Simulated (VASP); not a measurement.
# ScCu2 in VASP: reference runs

Reference runs on ScCu2: the cell as given.

Program: VASP 6.6.1. These are calculated values, not measurements. Logs are shortened: lines on timing, memory, paths and dates and some standing lists are left out, and cuts for length are marked.

**1. The cell of the first run**

The cell holds a slab with vacuum, 9 atoms: a = 3.276 Å, b = 3.276 Å, c = 26.041 Å, α = 90.00°, β = 90.00°, γ = 90.00°.

**2. Single point, PBE (the (0 0 1) slab of ScCu2, cut from the database cell, not relaxed)**

File INCAR:

```
PREC     = Accurate       # precision mode
ENCUT    = 520            # plane-wave cutoff, eV
EDIFF    = 1E-7           # SCF threshold, eV
ISMEAR   = -1             # smearing method
SIGMA    = 0.05           # smearing width, eV
LREAL    = False          # projectors in reciprocal space
LASPH    = True           # aspherical terms in the spheres
NELM     = 80             # most SCF steps
ALGO     = Normal         # electronic algorithm
ISIF     = 2              # what is computed and relaxed
LWAVE    = False          # write WAVECAR
LCHARG   = False          # write CHGCAR
LDIPOL   = True         
IDIPOL   = 3            
DIPOL    = 0.5 0.5 0.499
GGA      = PE             # functional
NBANDS   = 60             # bands
```

File KPOINTS:

```
Automatic mesh
0
Gamma
  8 8 1
```

File POSCAR:

```
ScCu2
1.0
    3.2758644930      0.0000000000      0.0000000000
    0.0000000000      3.2758644930      0.0000000000
    0.0000000000      0.0000000000     26.0413438654
Cu Sc
6 3
Direct
    0.5000000000      0.5000000000      0.2880035700
    0.0000000000      0.0000000000      0.3366997663
    0.0000000000      0.0000000000      0.4478614747
    0.5000000000      0.5000000000      0.4965576710
    0.5000000000      0.5000000000      0.6077193795
    0.0000000000      0.0000000000      0.6564155758
    0.5000000000      0.5000000000      0.3922806205
    0.0000000000      0.0000000000      0.5521385253
    0.5000000000      0.5000000000      0.7119964300
```

Potentials or basis: VASP PAW PBE potentials, release 64 (Cu, Sc_sv).

The run is started by

```
cat potpaw_PBE.64/Cu/POTCAR potpaw_PBE.64/Sc_sv/POTCAR > POTCAR
mpirun -np 1 vasp_std > vasp.out
```

OUTCAR:

```text
PREC = Accurate
   ENCUT = 520
   EDIFF = 1E-7
   ISMEAR = -1
   LREAL = False
   LASPH = True
   NELM = 80
   ISIF = 2
   GGA = PE

 ion  position               nearest neighbor table
   1  0.500  0.500  0.288-   2 2.64   2 2.64   2 2.64   2 2.64   7 2.72
   2  0.000  0.000  0.337-   1 2.64   1 2.64   1 2.64   1 2.64   7 2.73   7 2.73   7 2.73   7 2.73

   3  0.000  0.000  0.448-   4 2.64   4 2.64   4 2.64   4 2.64   8 2.72   7 2.73   7 2.73   7 2.73
                             7 2.73
   4  0.500  0.500  0.497-   3 2.64   3 2.64   3 2.64   3 2.64   7 2.72   8 2.73   8 2.73   8 2.73
                             8 2.73
   5  0.500  0.500  0.608-   6 2.64   6 2.64   6 2.64   6 2.64   9 2.72   8 2.73   8 2.73   8 2.73
                             8 2.73
   6  0.000  0.000  0.656-   5 2.64   5 2.64   5 2.64   5 2.64   8 2.72   9 2.73   9 2.73   9 2.73
                             9 2.73
   7  0.500  0.500  0.392-   4 2.72   1 2.72   3 2.73   3 2.73   3 2.73   3 2.73   2 2.73   2 2.73
                             2 2.73   2 2.73
   8  0.000  0.000  0.552-   6 2.72   3 2.72   5 2.73   5 2.73   5 2.73   5 2.73   4 2.73   4 2.73
                             4 2.73   4 2.73
   9  0.500  0.500  0.712-   5 2.72   6 2.73   6 2.73   6 2.73   6 2.73

  LATTYP: Found a simple tetragonal cell.
 ALAT       =     3.2758644930
 C/A-ratio  =     7.9494569818

  Lattice vectors:

 A1 = (   3.2758644930,   0.0000000000,   0.0000000000)
 A2 = (   0.0000000000,   3.2758644930,   0.0000000000)
 A3 = (   0.0000000000,   0.0000000000,  26.0413438654)

Analysis of symmetry for initial positions (statically):
=====================================================================
 Subroutine PRICEL returns:
 Original cell was already a primitive cell.

 Routine SETGRP: Setting up the symmetry group for a
 simple tetragonal supercell.

 Subroutine GETGRP returns: Found  8 space group operations
 (whereof  8 operations were pure point group operations)
 out of a pool of 16 trial point group operations.

The static configuration has the point symmetry C_4v.

Analysis of symmetry for dynamics (positions and initial velocities):
=====================================================================
 Subroutine PRICEL returns:
 Original cell was already a primitive cell.

 Routine SETGRP: Setting up the symmetry group for a
 simple tetragonal supercell.

 Subroutine GETGRP returns: Found  8 space group operations
 (whereof  8 operations were pure point group operations)
 out of a pool of 16 trial point group operations.

The dynamic configuration has the point symmetry C_4v.

 Subroutine INISYM returns: Found  8 space group operations
 (whereof  8 operations are pure point group operations),
 and found     1 'primitive' translations
[... 116 lines left out ...]
   IALGO  =     38    algorithm
   IMIX   =      4    mixing-type and parameters
     AMIX     =   0.40;   BMIX     =  1.00
     AMIX_MAG =   1.60;   BMIX_MAG =  1.00
  volume/ion in A,a.u.               =      31.05       209.54
  Fermi-wavevector in a.u.,A,eV,Ry     =   1.158372  2.189006 18.256655  1.341826
  Thomas-Fermi vector in A             =   2.294975
   LORBIT       =      0    0 simple, 1 ext, 2 COOP (PROOUT), +10 PAW based schemes
   GGA     = PE    functional components
   LHFCALC =     F    Hartree Fock is set to
   AEXX    =    0.0000 exact exchange contribution
   IVDW    =     0    specifies the selected vdW correction
   LEPSILON=     F    determine dielectric tensor
   LRPA    =     F    only Hartree local field effects (RPA)
 non-spin polarized calculation
  energy-cutoff  :      520.00
  volume of cell :      279.46
 maximum number of plane-waves:      7608
   NGX = 13   NGY = 13   NGZ = 97

 dipolmoment           0.000000      0.000000      0.005134 electrons x Angstroem

 number of electron      98.9999858 magnetization

 dipolmoment           0.000000      0.000000     -0.021825 electrons x Angstroem

 Free energy of the ion-electron system (eV)
  ---------------------------------------------------
  ext. energy  EPLUGINS =         0.00000000
  ---------------------------------------------------
  free energy    TOTEN  =       -41.13413236 eV

  energy without entropy =      -41.09994907  energy(sigma->0) =      -41.11704072

 E-fermi :   1.2573     XC(G=0):  -6.4750

 val. band max:        1.2490570059   @ k =   0.0000   0.0000   0.0000
 cond. band min:       1.2835551481   @ k =   0.1250   0.0000   0.0000
 fundamental gap:      0.0344981422
 Fermi energy:         1.2572666674

 k-point     1 :       0.0000    0.0000    0.0000
  band No.  band energies     occupation
      1     -48.9045      2.00000
      2     -48.1950      2.00000
      3     -48.1657      2.00000
      4     -27.6153      2.00000
      5     -27.3905      2.00000
      6     -27.3905      2.00000
[... 934 lines left out ...]
     59       4.2264      0.00000
     60       4.4257      0.00000

------------------------ aborting loop because EDIFF is reached ----------------------------------------

 vacuum level on the upper side and lower side of the slab       (xc-potential included)        -0.400         0.016

  FORCE on cell =-STRESS in cart. coord.  units (eV):
  Direction    XX          YY          ZZ          XY          YZ          ZX
  --------------------------------------------------------------------------------------
  -------------------------------------------------------------------------------------
  Total       -0.3388270     -0.3388270      0.2082412      0.0000000      0.0000000     -0.0000000
  in kB       -1.9425552     -1.9425552      1.1938838      0.0000000      0.0000000     -0.0000000
  external PRESSURE =      -0.8970756 kB  Pullay stress =       0.0000000 kB

 VOLUME and BASIS-vectors are now :
 -----------------------------------------------------------------------------
  energy-cutoff  :      520.00
  volume of cell :      279.46
      direct lattice vectors                 reciprocal lattice vectors
     3.275864493  0.000000000  0.000000000     0.305262932  0.000000000  0.000000000
     0.000000000  3.275864493  0.000000000     0.000000000  0.305262932  0.000000000
     0.000000000  0.000000000 26.041343865     0.000000000  0.000000000  0.038400476

 POSITION                                       TOTAL-FORCE (eV/Angst)
 -----------------------------------------------------------------------------------
      1.63793      1.63793      7.50000        -0.000000     -0.000000      0.601002
      0.00000      0.00000      8.76811        -0.000000      0.000000     -0.560643
      0.00000      0.00000     11.66291        -0.000000     -0.000000      0.039710
      1.63793      1.63793     12.93103        -0.000000     -0.000000      0.024247
      1.63793      1.63793     15.82583        -0.000000     -0.000000      0.143115
      0.00000      0.00000     17.09394        -0.000000     -0.000000      0.251518
      1.63793      1.63793     10.21551         0.000000     -0.000000     -0.261824
      0.00000      0.00000     14.37843        -0.000000      0.000000     -0.100492
      1.63793      1.63793     18.54134        -0.000000      0.000000     -0.136632
 -----------------------------------------------------------------------------------
    total drift:                                0.000000     -0.000000      0.000607

  FREE ENERGIE OF THE ION-ELECTRON SYSTEM (eV)
  ---------------------------------------------------
  free  energy   TOTEN  =       -41.1341323599 eV

  energy  without entropy=      -41.0999490737  energy(sigma->0) =      -41.11704072

 vacuum level on the upper side and lower side of the slab         4.457         4.880
```

stdout:

```text
POSCAR found type information on POSCAR CuSc
 POSCAR found :  2 types and       9 ions
 scaLAPACK will be used
 LDA part: xc-table for (Slater+PW92), standard interpolation
 POSCAR, INCAR and KPOINTS ok, starting setup
 FFT: planning ... GRIDC
 FFT: planning ... GRID_SOFT
 FFT: planning ... GRID
 WAVECAR not read
 entering main loop
```

Run time: 29 min. Hardware: 1 thread of AMD EPYC, shared host; peak memory 0.41 GiB.

What came out:

- Free energy: -41.1341 eV
- Largest force: 0.601 eV/Å
- Band gap on the k mesh: none (metal or under the smearing width)

Forces on the atoms (eV/Å):
```
Cu   0.000  0.000  0.601
Cu   0.000  0.000 -0.561
Cu   0.000  0.000  0.040
Cu   0.000  0.000  0.024
Cu   0.000  0.000  0.143
Cu   0.000  0.000  0.252
Sc   0.000  0.000 -0.262
Sc   0.000  0.000 -0.100
Sc   0.000  0.000 -0.137
```

Levels at points of the mesh, in eV from the Fermi level:
```tsv
k point	band 46	band 47	band 48	band 49	band 50	band 51	band 52	band 53	band 54	band 55
(0.00, 0.00, 0.00)	-2.02	-1.70	-1.41	-0.01	0.14	0.68	0.70	0.71	1.68	1.68
(0.50, 0.00, 0.00)	-1.80	-1.54	-1.30	-0.45	-0.26	0.12	0.34	0.80	0.83	1.09
(0.50, 0.50, 0.00)	-1.38	-1.38	-1.03	-1.03	0.05	0.05	1.24	1.27	1.27	1.38
```
